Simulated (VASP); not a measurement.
# SiC (Moissanite 3C) (F-43m) in VASP: further runs

Runs on SiC (Moissanite 3C). Level: PBE. Tasks: relaxation of cell and atoms.

Everything below comes from runs of VASP 6.6.1. Logs are shortened: lines on timing, memory, paths and dates and some standing lists are left out, and cuts for length are marked.

## Step 1: Starting point

Symmetry: F-43m, No. 216, cubic system. The conventional cell has a = 4.358 Å, b = 4.358 Å, c = 4.358 Å, α = 90.00°, β = 90.00°, γ = 90.00°. Si (site symmetry -43m) is surrounded by 4 C at 1.89 Å. C (site symmetry -43m) has 4 Si at 1.89 Å as nearest neighbours.

## Step 2: Relaxation of cell and atoms, PBE

Input file POSCAR:

```
SiC
1.0
    0.0000000000      2.1790000000      2.1790000000
    2.1790000000      0.0000000000      2.1790000000
    2.1790000000      2.1790000000      0.0000000000
Si C
1 1
Direct
    0.0000000000      0.0000000000      0.0000000000
    0.7500000000      0.7500000000      0.7500000000
```

Input file INCAR.step1:

```
SYSTEM = SiC
GGA = PE
ISMEAR = 0
SIGMA = 0.03
LWAVE = .FALSE.
LCHARG = .FALSE.
NSW = 60
PREC = Accurate
LASPH = .TRUE.
LREAL = .FALSE.
ALGO = Normal
EDIFF = 1E-7
NELM = 120
GGA_COMPAT = .FALSE.
IBRION = 2
ISIF = 3
EDIFFG = -0.005
NELMIN = 4
ENCUT = 600
EFERMI = MIDGAP
```

Input file INCAR.step3:

```
SYSTEM = SiC
GGA = PE
ISMEAR = 0
SIGMA = 0.03
LWAVE = .FALSE.
LCHARG = .FALSE.
PREC = Accurate
LASPH = .TRUE.
LREAL = .FALSE.
ALGO = Normal
EDIFF = 1E-7
NELM = 120
GGA_COMPAT = .FALSE.
ISIF = 2
ENCUT = 600
EFERMI = MIDGAP
```

Input file KPOINTS:

```
k-points
0
Gamma
  9 9 9
```

Potentials or basis: VASP PAW PBE potentials, release 64 (Si, C).

The run is started by

```sh
$ cat potpaw_PBE.64/Si/POTCAR potpaw_PBE.64/C/POTCAR > POTCAR
$ cp INCAR.step1 INCAR
$ cp POSCAR.step1 POSCAR
$ mpirun -np 1 vasp_std > vasp.out
$ cp CONTCAR POSCAR
$ mpirun -np 1 vasp_std > vasp.out
$ cp CONTCAR POSCAR
$ cp INCAR.step3 INCAR
$ mpirun -np 1 vasp_std > vasp.out
```

OUTCAR:

```text
SYSTEM = SiC
   GGA = PE
   ISMEAR = 0
   PREC = Accurate
   LASPH = .TRUE.
   LREAL = .FALSE.
   EDIFF = 1E-7
   NELM = 120
   ISIF = 2
   ENCUT = 600
   EFERMI = MIDGAP

 Found     35 irreducible k-points:

 Following reciprocal coordinates:
            Coordinates               Weight
  0.000000  0.000000  0.000000      1.000000
  0.111111  0.000000  0.000000      8.000000
  0.222222  0.000000  0.000000      8.000000
  0.333333  0.000000  0.000000      8.000000
  0.444444  0.000000  0.000000      8.000000
  0.111111  0.111111  0.000000      6.000000
   k-points           NKPTS =     35   k-points in BZ     NKDIM =     35   number of bands    NBANDS=      8
   number of dos      NEDOS =    301   number of ions     NIONS =      2
   total plane-waves  NPLWV =  21952
   dimension x,y,z NGX =    28 NGY =   28 NGZ =   28
   dimension x,y,z NGXF=    56 NGYF=   56 NGZF=   56
   ions per type =               1   1
   NGX,Y,Z   is equivalent  to a cutoff of  15.03, 15.03, 15.03 a.u.
   NGXF,Y,Z  is equivalent  to a cutoff of  30.07, 30.07, 30.07 a.u.
 SYSTEM =  SiC
   PREC   = accura    normal or accurate (medium, high low for compatibility)
   ISTART =      0    job   : 0-new  1-cont  2-samecut
   ICHARG =      2    charge: 1-file 2-atom 10-const
   ISPIN  =      1    spin polarized calculation?
   LNONCOLLINEAR =      F non collinear calculations
   LSORBIT =      F    spin-orbit coupling
   LASPH  =      T    aspherical Exc in radial PAW
   ENCUT  =  600.0 eV  44.10 Ry    6.64 a.u.   6.18  6.18  6.18*2*pi/ulx,y,z
   NELM   =    120;   NELMIN=  2; NELMDL=  0     # of ELM steps
   EDIFF  = 0.1E-06   stopping-criterion for ELM
   LREAL  =      F    real-space projection
   EDIFFG = 0.1E-05   stopping-criterion for IOM
   NSW    =      0    number of steps for IOM
   IBRION =     -1    ionic relax: 0-MD 1-quasi-New 2-CG
   NFREE  =      0    steps in history (QN), initial steepest desc. (CG)
   ISIF   =      2    stress and relaxation
   ISYM   =      2    0-nonsym 1-usesym 2-fastsym
   POTIM  = 0.5000    time-step for ionic-motion
   TEBEG  =    0.0;   TEEND  =   0.0 temperature during run

   SCALEE = 1.0000    scale energy and forces
   PSTRESS=    0.0 pullay stress
   NELECT =       8.0000    total number of electrons
   NUPDOWN=      -1.0000    fix difference up-down
   EMIN   =  10.00;   EMAX   =-10.00  energy-range for DOS
   EFERMI =   0.00;   METHOD = MIDGAP
   ISMEAR =     0;   SIGMA  =   0.03  broadening in eV -4-tet -1-fermi 0-gaus
   EFERMI_NEDOS =   21; number of points for ismear=-14 and -15
   IALGO  =     38    algorithm
   IMIX   =      4    mixing-type and parameters
     AMIX     =   0.40;   BMIX     =  1.00
     AMIX_MAG =   1.60;   BMIX_MAG =  1.00
  volume/ion in A,a.u.               =      10.49        70.81
  Fermi-wavevector in a.u.,A,eV,Ry     =   1.187039  2.243179 19.171456  1.409062
  Thomas-Fermi vector in A             =   2.323199
   LORBIT       =      0    0 simple, 1 ext, 2 COOP (PROOUT), +10 PAW based schemes
   GGA     = PE    functional components
   LHFCALC =     F    Hartree Fock is set to
   AEXX    =    0.0000 exact exchange contribution
   IVDW    =     0    specifies the selected vdW correction
   LEPSILON=     F    determine dielectric tensor
   LRPA    =     F    only Hartree local field effects (RPA)

   CSHIFT  =0.1000    complex shift for real part using Kramers Kronig

   OMEGAMAX=  -1.0    maximum frequency
 non-spin polarized calculation
 Gauss-broadening in eV      SIGMA  =   0.03
  energy-cutoff  :      600.00
  volume of cell :       20.99
 maximum number of plane-waves:       725
 NGX is ok and might be reduce to    28
   NGX = 13   NGY = 13   NGZ = 13

 number of electron       8.0000000 magnetization

 Free energy of the ion-electron system (eV)
  ---------------------------------------------------
  ext. energy  EPLUGINS =         0.00000000
  ---------------------------------------------------
  free energy    TOTEN  =       -15.06191413 eV

  energy without entropy =      -15.06191413  energy(sigma->0) =      -15.06191413

 E-fermi :   8.7058     XC(G=0): -11.2946

 val. band max:        7.9491929416   @ k =   0.0000   0.0000   0.0000
 cond. band min:       9.4624168458   @ k =   0.4444   0.4444   0.0000
 fundamental gap:      1.5132239042
 Fermi energy:         8.7058048937

 k-point     1 :       0.0000    0.0000    0.0000
  band No.  band energies     occupation
      1      -7.3439      2.00000
      2       7.9492      2.00000
      3       7.9492      2.00000
      4       7.9492      2.00000
      5      14.0178      0.00000
      6      15.1598      0.00000
      7      15.1598      0.00000
      8      15.1598      0.00000

 k-point     2 :       0.1111    0.0000    0.0000
  band No.  band energies     occupation
      1      -7.1055      2.00000
      2       6.7390      2.00000
      3       7.7874      2.00000
      4       7.7874      2.00000
      5      14.3012      0.00000
      6      15.4484      0.00000
      7      15.4484      0.00000
      8      15.5147      0.00000

 k-point     3 :       0.2222    0.0000    0.0000
  band No.  band energies     occupation
      1      -6.4044      2.00000
      2       4.3248      2.00000
      3       7.4360      2.00000
      4       7.4360      2.00000
      5      13.9327      0.00000
      6      15.7858      0.00000
      7      15.7858      0.00000
      8      16.8727      0.00000

 k-point     4 :       0.3333    0.0000    0.0000
  band No.  band energies     occupation
      1      -5.3032      2.00000
      2       1.8188      2.00000
      3       7.1086      2.00000
      4       7.1086      2.00000
      5      13.5104      0.00000
      6      15.5220      0.00000
      7      15.5220      0.00000
      8      17.7641      0.00000

 k-point     5 :       0.4444    0.0000    0.0000
  band No.  band energies     occupation
      1      -4.0923      2.00000
      2      -0.1486      2.00000
      3       6.9245      2.00000
      4       6.9245      2.00000
      5      13.2846      0.00000
      6      15.1719      0.00000
      7      15.1719      0.00000
      8      17.9253      0.00000

 k-point     6 :       0.1111    0.1111    0.0000
  band No.  band energies     occupation
      1      -7.0260      2.00000
      2       7.0342      2.00000
      3       7.3847      2.00000
      4       7.3847      2.00000
      5      14.2220      0.00000
      6      14.9107      0.00000
      7      16.0070      0.00000
      8      16.0070      0.00000

 [... further k-points ...]
[... 5 lines left out ...]
  --------------------------------------------------------------------------------------
  -------------------------------------------------------------------------------------
  Total       -0.0006997     -0.0006997     -0.0006997      0.0000000      0.0000000      0.0000000
  in kB       -0.0534181     -0.0534181     -0.0534181      0.0000000      0.0000000      0.0000000
  external PRESSURE =      -0.0534181 kB  Pullay stress =       0.0000000 kB

 VOLUME and BASIS-vectors are now :
 -----------------------------------------------------------------------------
  energy-cutoff  :      600.00
  volume of cell :       20.99
      direct lattice vectors                 reciprocal lattice vectors
     0.000000000  2.189255253  2.189255253    -0.228388170  0.228388170  0.228388170
     2.189255253  0.000000000  2.189255253     0.228388170 -0.228388170  0.228388170
     2.189255253  2.189255253  0.000000000     0.228388170  0.228388170 -0.228388170

 POSITION                                       TOTAL-FORCE (eV/Angst)
 -----------------------------------------------------------------------------------
      0.00000      0.00000      0.00000         0.000000      0.000000     -0.000000
      3.28388      3.28388      3.28388        -0.000000     -0.000000      0.000000
 -----------------------------------------------------------------------------------
    total drift:                                0.000000      0.000000      0.000000

  FREE ENERGIE OF THE ION-ELECTRON SYSTEM (eV)
  ---------------------------------------------------
  free  energy   TOTEN  =       -15.0619141270 eV

  energy  without entropy=      -15.0619141270  energy(sigma->0) =      -15.06191413
```

Run time: 34 s. Hardware: 1 thread of Intel Xeon Platinum 8488C (Sapphire Rapids), shared host; peak memory 0.15 GiB.

What came out:

| Item | Value |
| --- | --- |
| Free energy | -15.0619 eV |
| Relaxed volume | 10.49 Å³/atom |
| Relaxed cell | a = 3.096 Å, b = 3.096 Å, c = 3.096 Å, α = 60.00°, β = 60.00°, γ = 60.00° |
| Space group after relaxing (to 0.05 Å) | F-43m (No. 216) |
| Energy gained by relaxing | 1.5 meV/atom |
| Ionic steps | 4 |
| Pressure after relaxing | 0.0 GPa |
| Band gap on the k mesh | 1.51 eV, indirect (least direct gap 4.61 eV) |

The path:
```csv
step,energy change (eV),largest force (eV/Å),pressure (GPa),volume (Å³)
1,0.0000,0.0000,3.07,20.69
2,0.0001,0.0000,-2.99,21.29
3,-0.0028,0.0000,0.00,20.99
4,-0.0031,0.0000,-0.01,20.99
```

Final structure:
```
Si C
1.0
     0.00000    2.18926    2.18926
     2.18926    0.00000    2.18926
     2.18926    2.18926    0.00000
Si C
1 1
Direct
  0.00000 0.00000 0.00000
  0.75000 0.75000 0.75000
```

Caveat: an odd mesh through Γ misses points on the zone boundary, where band edges often lie. Zero-point motion and thermal expansion aren't in these numbers.

## Step 3: Relaxation of cell and atoms, PBE

POSCAR is that of step 2.

Changes to INCAR.step1 since step 2:

```diff
@@ -18,3 +18,3 @@
 NELMIN = 4
-ENCUT = 600
+ENCUT = 500
 EFERMI = MIDGAP
```

Changes to INCAR.step3 since step 2:

```diff
@@ -14,3 +14,3 @@
 ISIF = 2
-ENCUT = 600
+ENCUT = 500
 EFERMI = MIDGAP
```

KPOINTS is that of step 2.

Potentials or basis: VASP PAW PBE potentials, release 64 (Si, C_s).

The run is started by

```sh
$ cat potpaw_PBE.64/Si/POTCAR potpaw_PBE.64/C_s/POTCAR > POTCAR
$ cp INCAR.step1 INCAR
$ cp POSCAR.step1 POSCAR
$ mpirun -np 1 vasp_std > vasp.out
$ cp CONTCAR POSCAR
$ mpirun -np 1 vasp_std > vasp.out
$ cp CONTCAR POSCAR
$ cp INCAR.step3 INCAR
$ mpirun -np 1 vasp_std > vasp.out
```

Wall time 18 s (1 thread of Intel Xeon Platinum 8488C (Sapphire Rapids), shared host); peak memory 0.13 GiB.

Results (log left out):

| Item | Value |
| --- | --- |
| Free energy | -15.0637 eV |
| Relaxed volume | 10.49 Å³/atom |
| Relaxed cell | a = 3.096 Å, b = 3.096 Å, c = 3.096 Å, α = 60.00°, β = 60.00°, γ = 60.00° |
| Space group after relaxing (to 0.05 Å) | F-43m (No. 216) |
| Energy gained by relaxing | 1.5 meV/atom |
| Ionic steps | 4 |
| Pressure after relaxing | 0.0 GPa |
| Band gap on the k mesh | 1.52 eV, indirect (least direct gap 4.61 eV) |

The path:
```
step  energy change (eV)  largest force (eV/Å)  pressure (GPa)  volume (Å³)
   1              0.0000                0.0000            3.12        20.69
   2              0.0002                0.0000           -3.07        21.30
   3             -0.0028                0.0000            0.00        20.99
   4             -0.0030                0.0000            0.01        20.99
```

Final structure:
```yaml
crystal:
  lattice:
    - [0.00000, 2.18935, 2.18935]
    - [2.18935, 0.00000, 2.18935]
    - [2.18935, 2.18935, 0.00000]
  atoms:
    - { symbol: Si, position: [0.00000, 0.00000, 0.00000] }
    - { symbol: C, position: [0.75000, 0.75000, 0.75000] }
```

Levels at points of the mesh, in eV from the valence-band top:
| k point | band 1 | band 2 | band 3 | band 4 | band 5 | band 6 | band 7 | band 8 |
| --- | --- | --- | --- | --- | --- | --- | --- | --- |
| (0.00, 0.00, 0.00) | -15.29 | 0.00 | 0.00 | 0.00 | 6.07 | 7.22 | 7.22 | 7.22 |

Caveat: an odd mesh through Γ misses points on the zone boundary, where band edges often lie.

## Step 4: Relaxation of cell and atoms, PBE

POSCAR is that of step 3.

Changes to INCAR.step1 since step 3:

```diff
@@ -18,3 +18,3 @@
 NELMIN = 4
-ENCUT = 500
+ENCUT = 600
 EFERMI = MIDGAP
```

Changes to INCAR.step3 since step 3:

```diff
@@ -14,3 +14,3 @@
 ISIF = 2
-ENCUT = 500
+ENCUT = 600
 EFERMI = MIDGAP
```

KPOINTS is that of step 3.

Potentials or basis: VASP PAW PBE potentials, release 54 (Si, C).

The run is started by

```sh
$ cat potpaw_PBE.54/Si/POTCAR potpaw_PBE.54/C/POTCAR > POTCAR
$ cp INCAR.step1 INCAR
$ cp POSCAR.step1 POSCAR
$ mpirun -np 1 vasp_std > vasp.out
$ cp CONTCAR POSCAR
$ mpirun -np 1 vasp_std > vasp.out
$ cp CONTCAR POSCAR
$ cp INCAR.step3 INCAR
$ mpirun -np 1 vasp_std > vasp.out
```

Wall time 38 s (1 thread of Intel Xeon Platinum 8488C (Sapphire Rapids), shared host); peak memory 0.15 GiB.

It converged, with:

| Quantity | Value |
| --- | --- |
| Free energy | -15.0619 eV |
| Relaxed volume | 10.49 Å³/atom |
| Relaxed cell | a = 3.096 Å, b = 3.096 Å, c = 3.096 Å, α = 60.00°, β = 60.00°, γ = 60.00° |
| Space group after relaxing (to 0.05 Å) | F-43m (No. 216) |
| Energy gained by relaxing | 1.5 meV/atom |
| Ionic steps | 4 |
| Pressure after relaxing | 0.0 GPa |
| Band gap on the k mesh | 1.51 eV, indirect (least direct gap 4.61 eV) |

The path:
```tsv
step	energy change (eV)	largest force (eV/Å)	pressure (GPa)	volume (Å³)
1	0.0000	0.0000	3.07	20.69
2	0.0001	0.0000	-2.99	21.29
3	-0.0028	0.0000	0.00	20.99
4	-0.0031	0.0000	-0.01	20.99
```

Final structure:
```yaml
crystal:
  lattice:
    - [0.00000, 2.18926, 2.18926]
    - [2.18926, 0.00000, 2.18926]
    - [2.18926, 2.18926, 0.00000]
  atoms:
    - { symbol: Si, position: [0.00000, 0.00000, 0.00000] }
    - { symbol: C, position: [0.75000, 0.75000, 0.75000] }
```

Levels at points of the mesh, in eV from the valence-band top:
```csv
k point,band 1,band 2,band 3,band 4,band 5,band 6,band 7,band 8
"(0.00, 0.00, 0.00)",-15.29,0.00,0.00,0.00,6.07,7.21,7.21,7.21
```

Caveat: an odd mesh through Γ misses points on the zone boundary, where band edges often lie.

## Step 5: Overview

| potentials or basis | cutoff (eV) | ladder settings | ladder value | gap on the mesh (eV) | pressure (GPa) | relaxed volume (Å³/atom) |
| --- | --- | --- | --- | --- | --- | --- |
| VASP PAW PBE potentials, release 64 (Si, C) | 600 | potentials Si C, ENCUT 600 | Si C, ENCUT 600 | 1.51 | 0.0 | 10.49 |
| VASP PAW PBE potentials, release 64 (Si, C_s) | 500 | potentials Si C_s, ENCUT 500 | Si C_s, ENCUT 500 | 1.52 | 0.0 | 10.49 |
| VASP PAW PBE potentials, release 54 (Si, C) | 600 | potentials Si C (release 54), ENCUT 600 | Si C (release 54), ENCUT 600 | 1.51 | 0.0 | 10.49 |

Alike in all rows: task relaxation of cell and atoms; level PBE; no spin polarisation; cell relaxed; k mesh 9 × 9 × 9; smearing gaussian 0.03 eV.

Caveats: an odd mesh through Γ misses points on the zone boundary, where band edges often lie.

Total energies depend on the potentials used, so only differences within one code and one set of settings carry meaning.
